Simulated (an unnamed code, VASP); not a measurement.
# GaN: VASP beside the unnamed code, part 2 of 2

Aim: how closely do two programs agree when they are given the same cell, functional and k mesh? The cell is taken from a series of runs on this material, whose earlier steps may have relaxed, scaled, displaced or heated it; both programs get it as it stands.

VASP 6.6.1 and the unnamed code.

So far: The structure; VASP: zone-centre phonons, PBE.

### 3. The unnamed code: zone-centre phonons, PBE

Level of this step: the unnamed code beside VASP: Kohn-Sham DFT, plane waves, PBE (unnamed code).

The unnamed code runs on its default PAW (the set named soft_2) files.

The same cell, functional and mesh now go to the unnamed code, which takes its cutoff from its data sets.

Input file input.yaml:

```yaml
crystal:
  lattice:
    - [3.18, 0.0, 0.0]
    - [-1.59, 2.753960784, 0.0]
    - [0.0, 0.0, 5.166]
  atoms:
    - { symbol: Ga, position: [0.3333333333, 0.6666666667, -0.0010590305] }
    - { symbol: Ga, position: [0.6666666667, 0.3333333333, 0.4989409695] }
    - { symbol: "N", position: [0.3333333333, 0.6666666667, 0.3760590305] }
    - { symbol: "N", position: [0.6666666667, 0.3333333333, 0.8760590305] }
kpoints:
  mp_grid: { grid: [9, 9, 6] }
hamiltonian:
  xc: pbe
scf:
  occupations: { method: fixed }
output:
  eigenvalues: true
phonons:
  method: dfpt
```

On the command line:

```
dft run input.yaml --threads 8 --pin off --max-ram 14336MiB --backend cpu --events-out ev --progress --plain --runs-dir out
```

Numbers of over 12 decimals in the logs are rounded to 6 here.

The program printed:

```text
Engine: dft, x86_64-unknown-linux-gnu
Pseudopotentials: kind: paw
Pseudopotential: Ga, paw, valence charge 13, recommended cutoff 420 eV (normal), Ga.paw
Pseudopotential: N, paw, valence charge 5, recommended cutoff 420 eV (normal), N.paw
Functional definition: PBE
  parameter kappa = 0.804
  parameter beta = 0.066725
  exchange = pbe_x(kappa = kappa, mu = beta*pi^2/3)
  correlation = pbe_c(beta = beta)
Crystal: 4 atoms, lattice volume = 45.242 Å³
Basis set: ecut = 420 eV, 881 PW (Γ), exchange–correlation on 48×48×72 points (8 copies of the dense FFT grid, shifted against one another)
Bands: 22, of which v1, the nominal top of the filled ones, is band 18 counted from 1 (17 counted from 0)
Symmetry: 12 space group operations
k-points: 140 of 486 (irreducible under 2 space group operations, time reversal used)
Non-local potential: Ga, projectors of the file, l = 0: 2, l = 1: 2, l = 2: 3, l = 3: 1
Non-local potential: N, projectors of the file, l = 0: 2, l = 1: 2, l = 2: 1
PAW form: soft (Blöchl's): semilocal exchange-correlation on the pseudo side does not see the compensation charge
PAW one-centre angular grid: Ga, 590 points (default); XC on 64 Gauss nodes
PAW one-centre angular grid: N, 110 points (default); XC on 64 Gauss nodes
Initial density: superposition of atomic densities (neutral atoms: chi_scale 0, normalization atom), corrected by the library's trained network
Initial wavefunctions: pseudopotential atomic-orbital guess
Functional: x = pbe(κ = 0.804, μ = 0.219515), c = pbe(β = 0.066725)
SCF iter   1: F=—  HF=-8335.797026 eV  |F-HF|=—  |Δ(HF+E_count)|=         —  Δρ=8.39e-4  dr2=1.75e-4  ethr=1.77e-3  ⟨swp⟩=4.3  Hψ=10857  notcnv=0  defer=126
preconditioner: auto → Resta (q_TF=auto, 2.626 Å⁻¹)  ε∞=5.0  [insulator: Δε(μ)=1.972 eV  Ē_g=16.648 eV  n_scr=22 (ndim 8)  ℏωp=33.1 eV  f_vac=0.009  ε∞_Penn≈5.0]
SCF iter   2: F=—  HF=-8335.797633 eV  |F-HF|=—  |Δ(HF+E_count)|=   6.07e-4  Δρ=4.03e-4  dr2=2.63e-5  ethr=4.87e-7  ⟨swp⟩=2.2  Hψ=7031  notcnv=0  defer=277
SCF iter   3: F=—  HF=-8335.797749 eV  |F-HF|=—  |Δ(HF+E_count)|=   1.17e-4  Δρ=1.85e-4  dr2=6.83e-6  ethr=7.31e-8  ⟨swp⟩=2.0  Hψ=5557  notcnv=0  defer=60
SCF iter   4: F=—  HF=-8335.797776 eV  |F-HF|=—  |Δ(HF+E_count)|=   2.69e-5  Δρ=5.59e-5  dr2=9.84e-7  ethr=1.90e-8  ⟨swp⟩=2.0  Hψ=5550  notcnv=0
SCF iter   5: F=—  HF=-8335.797779 eV  |F-HF|=—  |Δ(HF+E_count)|=   2.69e-6  Δρ=1.82e-5  dr2=9.63e-8  ethr=2.73e-9  ⟨swp⟩=2.0  Hψ=5558  notcnv=0
SCF iter   6: F=—  HF=-8335.797779 eV  |F-HF|=—  |Δ(HF+E_count)|=   2.49e-7  Δρ=4.86e-6  dr2=9.69e-9  ethr=2.68e-10  ⟨swp⟩=2.5  Hψ=5600  notcnv=0
SCF iter   7: F=—  HF=-8335.797779 eV  |F-HF|=—  |Δ(HF+E_count)|=   5.77e-9  Δρ=1.68e-6  dr2=9.12e-10  ethr=2.69e-11  ⟨swp⟩=2.1  Hψ=4904  notcnv=0
SCF iter   8: F=-8335.797779 eV  HF=-8335.797779 eV  |F-HF|=2.00e-11  |Δ(HF+E_count)|=  5.28e-10  Δρ=2.11e-7  dr2=2.08e-11  ethr=1.00e-12  ⟨swp⟩=5.3  Hψ=18193  notcnv=0
SCF 1 converged in 8 iterations: F = -8335.797779 eV  dr2 = 2.08e-11
  greatest PAW one-centre occupation: 0.995 electrons in one spin orbital (limit 2), on the Ga atom at site 0 (counted from 0), in its partial waves of l = 2
DFPT response loops at Γ: preconditioner auto → Resta (q_TF=auto, 2.626 Å⁻¹)  ε∞=5.5 (no band partly filled); β = 1.00, the filter's whole step (`scf.mixing.beta` (0.50) is not read by the response loops at its default; to damp them type it under 1.00, their step now; it binds the ground state too); Broyden in place of MSR1
SCF converged after 8 iterations
Free energy (F): -8335.797779 eV
Harris-Foulkes:  -8335.797779 eV  (|F-HF|=2.00e-11)
Internal energy: -8335.797779 eV  (E = F + TS)
E sigma→0 (E₀):  -8335.797779 eV
Fermi energy:    9.840932 eV
--- Per-component energies (eV) ---
  E_band       = -5.314621
  E_kinetic    = 495.403918
  E_local      = -3889.086610  (includes V_loc(G=0)·N_el)
  E_nonlocal   = 948.906541
  E_hartree    = 1791.509235
  E_xc         = -257.978732
  E_vxc        = -268.792582  (∫ρ·V_xc dr)
  E_paw        = -4240.769284  (= ΣΔE_a)
  E_vpaw       = -874.764289  (= ΣTr[D̂ρ^β])
  E_aug_tail   = 0.000047  (compensation charges beyond the density's cutoff)
  E_ewald      = -3183.782894
  E_smearing   = -0.000000  (= −TS)
  E_closure    = 0.000000  (closes the sum)
  Σ components = -8335.797779   (vs F -8335.797779, Δ=0.00e0)
--- Band table (eV; the first three rows and the last of 140) ---
  k-point 0: bands = [... 14 lower, 8.7903, 9.8164, 9.8409, 9.8409, 11.8189, 14.1353, 19.1115, 19.7804]
  k-point 1: bands = [... 14 lower, 8.8575, 9.0101, 9.7675, 9.7675, 12.4960, 14.1918, 18.9161, 19.8113]
  k-point 2: bands = [... 14 lower, 9.0428, 9.0428, 9.5683, 9.5683, 13.4907, 14.2854, 18.5106, 18.9502]
  k-point 139: bands = [... 14 lower, 6.8743, 6.8743, 8.0921, 8.0921, 15.6452, 15.6452, 17.8876, 17.8876]
--- Phonons (Γ-DFPT): 4 representative perturbations + reference, on 140 of 486 k-points (Σ response iterations 13) ---
  k mesh reduced under 2 symmetry operations, with k and −k counted as one. Each operation leaves every solved perturbation unchanged. A smaller set is not used because it would not reduce the number of displacements times k-points to solve
  ASR residual: 5.046e-5 → 0.000e0 eV/Å²; symmetrization residual: 1.604e-5 eV/Å²
  ASR residual per site (eV/Å²): 5.05e-5 5.05e-5 3.23e-5 3.23e-5
  Γ frequencies (cm⁻¹): 0.00 0.00 0.00 134.60 134.60 332.01 533.03 554.78 554.78 565.17 565.17 690.87
  non-analytic LO–TO correction: not included (Born effective charges unavailable; polar crystals: no LO–TO splitting at Γ)
```

Wall time 4.5 s (8 threads of AMD EPYC 9R45 (Zen 5), shared host); peak memory 0.86 GiB.

### 4. Side by side

Known differences besides the potentials themselves: fixed occupations in the unnamed code, narrow Gaussian smearing in VASP; the cutoff is 420 eV in the unnamed code and 600 eV in VASP. Total energies have different zeros and are not compared.

Both answers:

```csv
quantity,unnamed code,VASP,difference
optical mode 1 to 2 (cm⁻¹),134.6,134.9,-0.25 %
optical mode 3 (cm⁻¹),332.0,333.0,-0.30 %
optical mode 4 (cm⁻¹),533.0,529.0,+0.76 %
optical mode 5 to 6 (cm⁻¹),554.8,551.0,+0.69 %
optical mode 7 to 8 (cm⁻¹),565.2,561.2,+0.70 %
optical mode 9 (cm⁻¹),690.9,688.9,+0.28 %
```

Modes are paired by rising frequency, not by their patterns, so a pair may set unlike modes beside each other; they are those without the splitting of longitudinal modes.

### 5. What came out

- r.m.s. difference of the optical zone-centre modes, each program's sorted by frequency (zone-centre phonons, PBE): 3.0 cm⁻¹
- difference in optical mode 4 (zone-centre phonons, PBE): +0.8 %

**Reading.** The r.m.s. difference of the optical zone-centre modes, each program's sorted by frequency is 3.0 cm⁻¹ (zone-centre phonons, PBE). Among the rows given in per cent, the largest difference of the zone-centre phonons, PBE pair is in optical mode 4, +0.8 %. Such differences can come from data sets, numerical settings and the points named under the comparisons, not from the functional's error against experiment.

[Lines on the potential files, build, host, timing and source positions are cut from VASP's logs without a mark.]

[Logs are printed without paths, hosts, clocks, repeated set-up lines and the standing remarks that a program may print on its own settings, such as how far it seeks lower states.]

[Hosts, paths, dates, database ids (printed as entryN), source tags and the programs' standing remarks are cut or masked in the printed files.]

[VASP runs that did not converge can be left out without a line of their own.]
